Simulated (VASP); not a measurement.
Given:

```
GaAs
1.0
    0.00000     2.82849     2.82849
    2.82849     0.00000     2.82849
    2.82849     2.82849     0.00000
Ga As
1 1
Cartesian
  0.00000   0.00000   0.00000
  1.41424   1.41424   1.41424
```

Level of theory: PBEsol GGA, VASP's PBE PAW potentials (set 64) (plane waves; VASP). Run with 530 eV cut-off, 7×7×7 Γ-centred mesh, Gaussian smearing of 0.050 eV, potentials Ga_d As.

**Question.** Give the elastic stiffness tensor with the ions relaxed (GPa, in the frame of the cell).

**Answer.** 
|  | xx | yy | zz | yz | xz | xy |
|---|---|---|---|---|---|---|
| xx | 111 | 50.0 | 50.0 | 0.0 | 0.0 | 0.0 |
| yy | 50.0 | 111 | 50.0 | 0.0 | 0.0 | 0.0 |
| zz | 50.0 | 50.0 | 111 | 0.0 | 0.0 | 0.0 |
| yz | 0.0 | 0.0 | 0.0 | 54.9 | 0.0 | 0.0 |
| xz | 0.0 | 0.0 | 0.0 | 0.0 | 54.9 | 0.0 |
| xy | 0.0 | 0.0 | 0.0 | 0.0 | 0.0 | 54.9 |

**Question.** Predict the Hill bulk modulus, Hill shear modulus, Young's modulus, Poisson's ratio.

**Answer.** 
| Item | Result |
|---|---|
| Hill bulk modulus | 70.3 GPa |
| Hill shear modulus | 43.3 GPa |
| Young's modulus | 108 GPa |
| Poisson's ratio | 0.244 |

Measured: C11 119 GPa (computed value off by -6.8 %), as given by Carlos M. O. Bastos et al., Journal of Applied Physics (2018), arXiv:1801.07526; C12 53.0 GPa (computed value off by -5.6 %), C44 60.0 GPa (computed value off by -8.4 %), as given by M. Råsander et al., The Journal of Chemical Physics (2015), arXiv:1505.02379. The calculation is for a static lattice, while the measured C11, C12, C44 hold thermal and zero-point effects, which are part of the difference.

The compound is GaAs in the zinc blende structure. It was relaxed first.
